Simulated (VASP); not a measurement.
# LaTiO3 (Pm-3m) in VASP: single point with PBEsol

Aim: the single point of LaTiO3 with PBEsol.

Everything below comes from runs of VASP 6.6.1. Logs are shortened: lines on timing, memory, paths and dates and some standing lists are left out, and cuts for length are marked.

**1. The cell of the first run**

The structure is cubic, space group Pm-3m (No. 221). The conventional cell has a = 3.920 Å, b = 3.920 Å, c = 3.920 Å, α = 90.00°, β = 90.00°, γ = 90.00°. Within 3.7 Å of La (site symmetry m-3m) lie 12 O at 2.77 Å and 8 Ti at 3.39 Å. Within 2.6 Å of Ti (site symmetry m-3m) lie 6 O at 1.96 Å. Within 2.6 Å of O (site symmetry 4/mmm) lie 2 Ti at 1.96 Å.

**2. Single point, PBEsol**

Contents of INCAR:

```
SYSTEM = LaTiO3
  PREC = Accurate
  ENCUT = 600
  EDIFF = 1E-6
  ISMEAR = 1
  SIGMA = 0.05
  LREAL = .FALSE.
  LASPH = .TRUE.
  NELM = 200
  ALGO = Normal
  ISIF = 2
  LWAVE = .FALSE.
  LCHARG = .TRUE.
  GGA = PS
  LELF = .TRUE.
  LVHAR = .TRUE.
  NBANDS = 28
  GGA_COMPAT = .FALSE.
  LMAXMIX = 6
```

Contents of KPOINTS:

```
Automatic mesh
0
G
  7 7 7
  0 0 0
```

Contents of POSCAR:

```
LaTiO3
1.0
    3.9200000000      0.0000000000      0.0000000000
    0.0000000000      3.9200000000      0.0000000000
    0.0000000000      0.0000000000      3.9200000000
La Ti O
1 1 3
Direct
    0.0000000000      0.0000000000      0.0000000000
    0.5000000000      0.5000000000      0.5000000000
    0.5000000000      0.5000000000      0.0000000000
    0.0000000000      0.5000000000      0.5000000000
    0.5000000000      0.0000000000      0.5000000000
```

Potentials or basis: VASP PAW PBE potentials, release 64 (La, Ti_sv, O).

On the command line:

```
cat potpaw_PBE.64/La/POTCAR potpaw_PBE.64/Ti_sv/POTCAR potpaw_PBE.64/O/POTCAR > POTCAR
mpirun -np 1 vasp_std > vasp.out
```

OUTCAR:

```text
SYSTEM = LaTiO3
   PREC = Accurate
   ENCUT = 600
   EDIFF = 1E-6
   ISMEAR = 1
   LREAL = .FALSE.
   LASPH = .TRUE.
   NELM = 200
   ISIF = 2
   GGA = PS

 ion  position               nearest neighbor table
   1  0.000  0.000  0.000-   3 2.77   4 2.77   5 2.77   4 2.77   5 2.77   3 2.77   4 2.77   4 2.77
                             3 2.77   5 2.77   5 2.77   3 2.77
   2  0.500  0.500  0.500-   3 1.96   4 1.96   5 1.96   3 1.96   5 1.96   4 1.96
   3  0.500  0.500  0.000-   2 1.96   2 1.96   1 2.77   1 2.77   1 2.77   1 2.77
   4  0.000  0.500  0.500-   2 1.96   2 1.96   1 2.77   1 2.77   1 2.77   1 2.77
   5  0.500  0.000  0.500-   2 1.96   2 1.96   1 2.77   1 2.77   1 2.77   1 2.77

  LATTYP: Found a simple cubic cell.
 ALAT       =     3.9200000000

  Lattice vectors:

 A1 = (   3.9200000000,   0.0000000000,   0.0000000000)
 A2 = (   0.0000000000,   3.9200000000,   0.0000000000)
 A3 = (   0.0000000000,   0.0000000000,   3.9200000000)

Analysis of symmetry for initial positions (statically):
=====================================================================
 Subroutine PRICEL returns:
 Original cell was already a primitive cell.

 Routine SETGRP: Setting up the symmetry group for a
 simple cubic supercell.

 Subroutine GETGRP returns: Found 48 space group operations
 (whereof 48 operations were pure point group operations)
 out of a pool of 48 trial point group operations.

The static configuration has the point symmetry O_h .

Analysis of symmetry for dynamics (positions and initial velocities):
=====================================================================
 Subroutine PRICEL returns:
 Original cell was already a primitive cell.

 Routine SETGRP: Setting up the symmetry group for a
 simple cubic supercell.

 Subroutine GETGRP returns: Found 48 space group operations
 (whereof 48 operations were pure point group operations)
 out of a pool of 48 trial point group operations.

The dynamic configuration has the point symmetry O_h .

 Subroutine INISYM returns: Found 48 space group operations
 (whereof 48 operations are pure point group operations),
 and found     1 'primitive' translations

----------------------------------------------------------------------------------------

                                     Primitive cell

  volume of cell :      60.2363

[... 88 lines left out ...]
   NELM   =    200;   NELMIN=  2; NELMDL= -5     # of ELM steps
   EDIFF  = 0.1E-05   stopping-criterion for ELM
   LREAL  =      F    real-space projection
   EDIFFG = 0.1E-04   stopping-criterion for IOM
   NSW    =      0    number of steps for IOM
   IBRION =     -1    ionic relax: 0-MD 1-quasi-New 2-CG
   NFREE  =      0    steps in history (QN), initial steepest desc. (CG)
   ISIF   =      2    stress and relaxation
   ISYM   =      2    0-nonsym 1-usesym 2-fastsym
   POTIM  = 0.5000    time-step for ionic-motion
   TEBEG  =    0.0;   TEEND  =   0.0 temperature during run
   PSTRESS=    0.0 pullay stress
   NELECT =      41.0000    total number of electrons
   NUPDOWN=      -1.0000    fix difference up-down
   EMIN   =  10.00;   EMAX   =-10.00  energy-range for DOS
   EFERMI =   0.00;   METHOD = LEGACY
   ISMEAR =     1;   SIGMA  =   0.05  broadening in eV -4-tet -1-fermi 0-gaus
   EFERMI_NEDOS =   21; number of points for ismear=-14 and -15
   IALGO  =     38    algorithm
   IMIX   =      4    mixing-type and parameters
     AMIX     =   0.40;   BMIX     =  1.00
     AMIX_MAG =   1.60;   BMIX_MAG =  1.00
  volume/ion in A,a.u.               =      12.05        81.30
  Fermi-wavevector in a.u.,A,eV,Ry     =   1.440069  2.721336 28.215755  2.073800
  Thomas-Fermi vector in A             =   2.558854
   LORBIT       =      0    0 simple, 1 ext, 2 COOP (PROOUT), +10 PAW based schemes
   GGA     = PS    functional components
   LHFCALC =     F    Hartree Fock is set to
   AEXX    =    0.0000 exact exchange contribution
   IVDW    =     0    specifies the selected vdW correction
   LEPSILON=     F    determine dielectric tensor
   LRPA    =     F    only Hartree local field effects (RPA)
 non-spin polarized calculation
 Methfessel and Paxton  Order N= 1 SIGMA  =   0.05
  energy-cutoff  :      600.00
  volume of cell :       60.24
 maximum number of plane-waves:      2030
 NGX is ok and might be reduce to    32
   NGX = 15   NGY = 15   NGZ = 15

 number of electron      40.9999977 magnetization

 Free energy of the ion-electron system (eV)
  ---------------------------------------------------
  ext. energy  EPLUGINS =         0.00000000
  ---------------------------------------------------
  free energy    TOTEN  =       -45.77739066 eV

  energy without entropy =      -45.77737587  energy(sigma->0) =      -45.77738573

 E-fermi :  10.7114     XC(G=0): -11.9625

 val. band max:       10.6555681531   @ k =   0.2857   0.1429   0.1429
 cond. band min:      10.7342674232   @ k =   0.1429   0.0000   0.0000
 fundamental gap:      0.0786992701
 Fermi energy:        10.7113922765

 k-point     1 :       0.0000    0.0000    0.0000
  band No.  band energies     occupation
      1     -47.1595      2.00000
      2     -23.6193      2.00000
      3     -23.6193      2.00000
      4     -23.6193      2.00000
      5     -23.2458      2.00000
      6      -9.9816      2.00000
[... 609 lines left out ...]
     27      12.1911      0.00000
     28      12.5220      0.00000

------------------------ aborting loop because EDIFF is reached ----------------------------------------

  FORCE on cell =-STRESS in cart. coord.  units (eV):
  Direction    XX          YY          ZZ          XY          YZ          ZX
  --------------------------------------------------------------------------------------
  -------------------------------------------------------------------------------------
  Total       -0.8156435     -0.8156435     -0.8156435      0.0000000      0.0000000     -0.0000000
  in kB      -21.6946559    -21.6946559    -21.6946559      0.0000000      0.0000000     -0.0000000
  external PRESSURE =     -21.6946559 kB  Pullay stress =       0.0000000 kB

 VOLUME and BASIS-vectors are now :
 -----------------------------------------------------------------------------
  energy-cutoff  :      600.00
  volume of cell :       60.24
      direct lattice vectors                 reciprocal lattice vectors
     3.920000000  0.000000000  0.000000000     0.255102041  0.000000000  0.000000000
     0.000000000  3.920000000  0.000000000     0.000000000  0.255102041  0.000000000
     0.000000000  0.000000000  3.920000000     0.000000000  0.000000000  0.255102041

 POSITION                                       TOTAL-FORCE (eV/Angst)
 -----------------------------------------------------------------------------------
      0.00000      0.00000      0.00000         0.000000      0.000000      0.000000
      1.96000      1.96000      1.96000         0.000000      0.000000      0.000000
      1.96000      1.96000      0.00000         0.000000      0.000000      0.000000
      0.00000      1.96000      1.96000         0.000000      0.000000      0.000000
      1.96000      0.00000      1.96000         0.000000      0.000000      0.000000
 -----------------------------------------------------------------------------------
    total drift:                                0.000000     -0.000000     -0.000000

  FREE ENERGIE OF THE ION-ELECTRON SYSTEM (eV)
  ---------------------------------------------------
  free  energy   TOTEN  =       -45.7773906575 eV

  energy  without entropy=      -45.7773758693  energy(sigma->0) =      -45.77738573
```

OSZICAR:

```text
N       E                     dE             d eps       ncg     rms          rms(c)
DAV:   1     0.470133711510E+03    0.47013E+03   -0.20520E+04  1352   0.249E+03
DAV:   2     0.639176241264E+02   -0.40622E+03   -0.37977E+03  1188   0.466E+02
DAV:   3    -0.450863280469E+02   -0.10900E+03   -0.10393E+03  1876   0.199E+02
DAV:   4    -0.528867318282E+02   -0.78004E+01   -0.77482E+01  1776   0.600E+01
DAV:   5    -0.533023556066E+02   -0.41562E+00   -0.41215E+00  2008   0.107E+01    0.235E+01
DAV:   6    -0.464271289179E+02    0.68752E+01   -0.76237E+01  1784   0.634E+01    0.994E+00
DAV:   7    -0.457517722683E+02    0.67536E+00   -0.11915E+01  1952   0.287E+01    0.717E+00
DAV:   8    -0.457869640737E+02   -0.35192E-01   -0.12608E+00  1864   0.863E+00    0.297E+00
DAV:   9    -0.457777316509E+02    0.92324E-02   -0.25411E-01  2056   0.374E+00    0.770E-01
DAV:  10    -0.457761621619E+02    0.15695E-02   -0.39939E-02  1872   0.186E+00    0.326E-01
DAV:  11    -0.457773669247E+02   -0.12048E-02   -0.44943E-03  1912   0.540E-01    0.915E-02
DAV:  12    -0.457773203041E+02    0.46621E-04   -0.91174E-04  1848   0.248E-01    0.411E-02
DAV:  13    -0.457774182794E+02   -0.97975E-04   -0.72500E-04  1800   0.218E-01    0.407E-02
DAV:  14    -0.457773852312E+02    0.33048E-04   -0.28325E-04  1940   0.149E-01    0.137E-02
DAV:  15    -0.457773904239E+02   -0.51927E-05   -0.61608E-05  1908   0.605E-02    0.619E-03
DAV:  16    -0.457773906575E+02   -0.23361E-06   -0.64379E-06  1808   0.184E-02
   1 F= -.45777391E+02 E0= -.45777386E+02  d E =-.147882E-04
```

Wall time 54 s (1 thread of Intel Xeon (Emerald Rapids), shared host); peak memory 0.21 GiB.

What came out:

- Free energy: -45.7774 eV
- Pressure: -2.2 GPa
- Band gap on the k mesh: zero (an odd number of electrons rules out a gap without spin polarisation)

Caveat: the PAW data sets were made with another functional, which shifts forces and pressure a little; spin-orbit coupling is left out, which moves the levels of the heavy elements; an odd number of electrons without spin polarisation forces a metal; a magnetic or distorted state may lie lower; semilocal functionals often make such compounds metallic where correlation or magnetic order opens a gap, which also shifts bond lengths.

The gap in the log of VASP goes by the Fermi energy; the results here count the filled bands.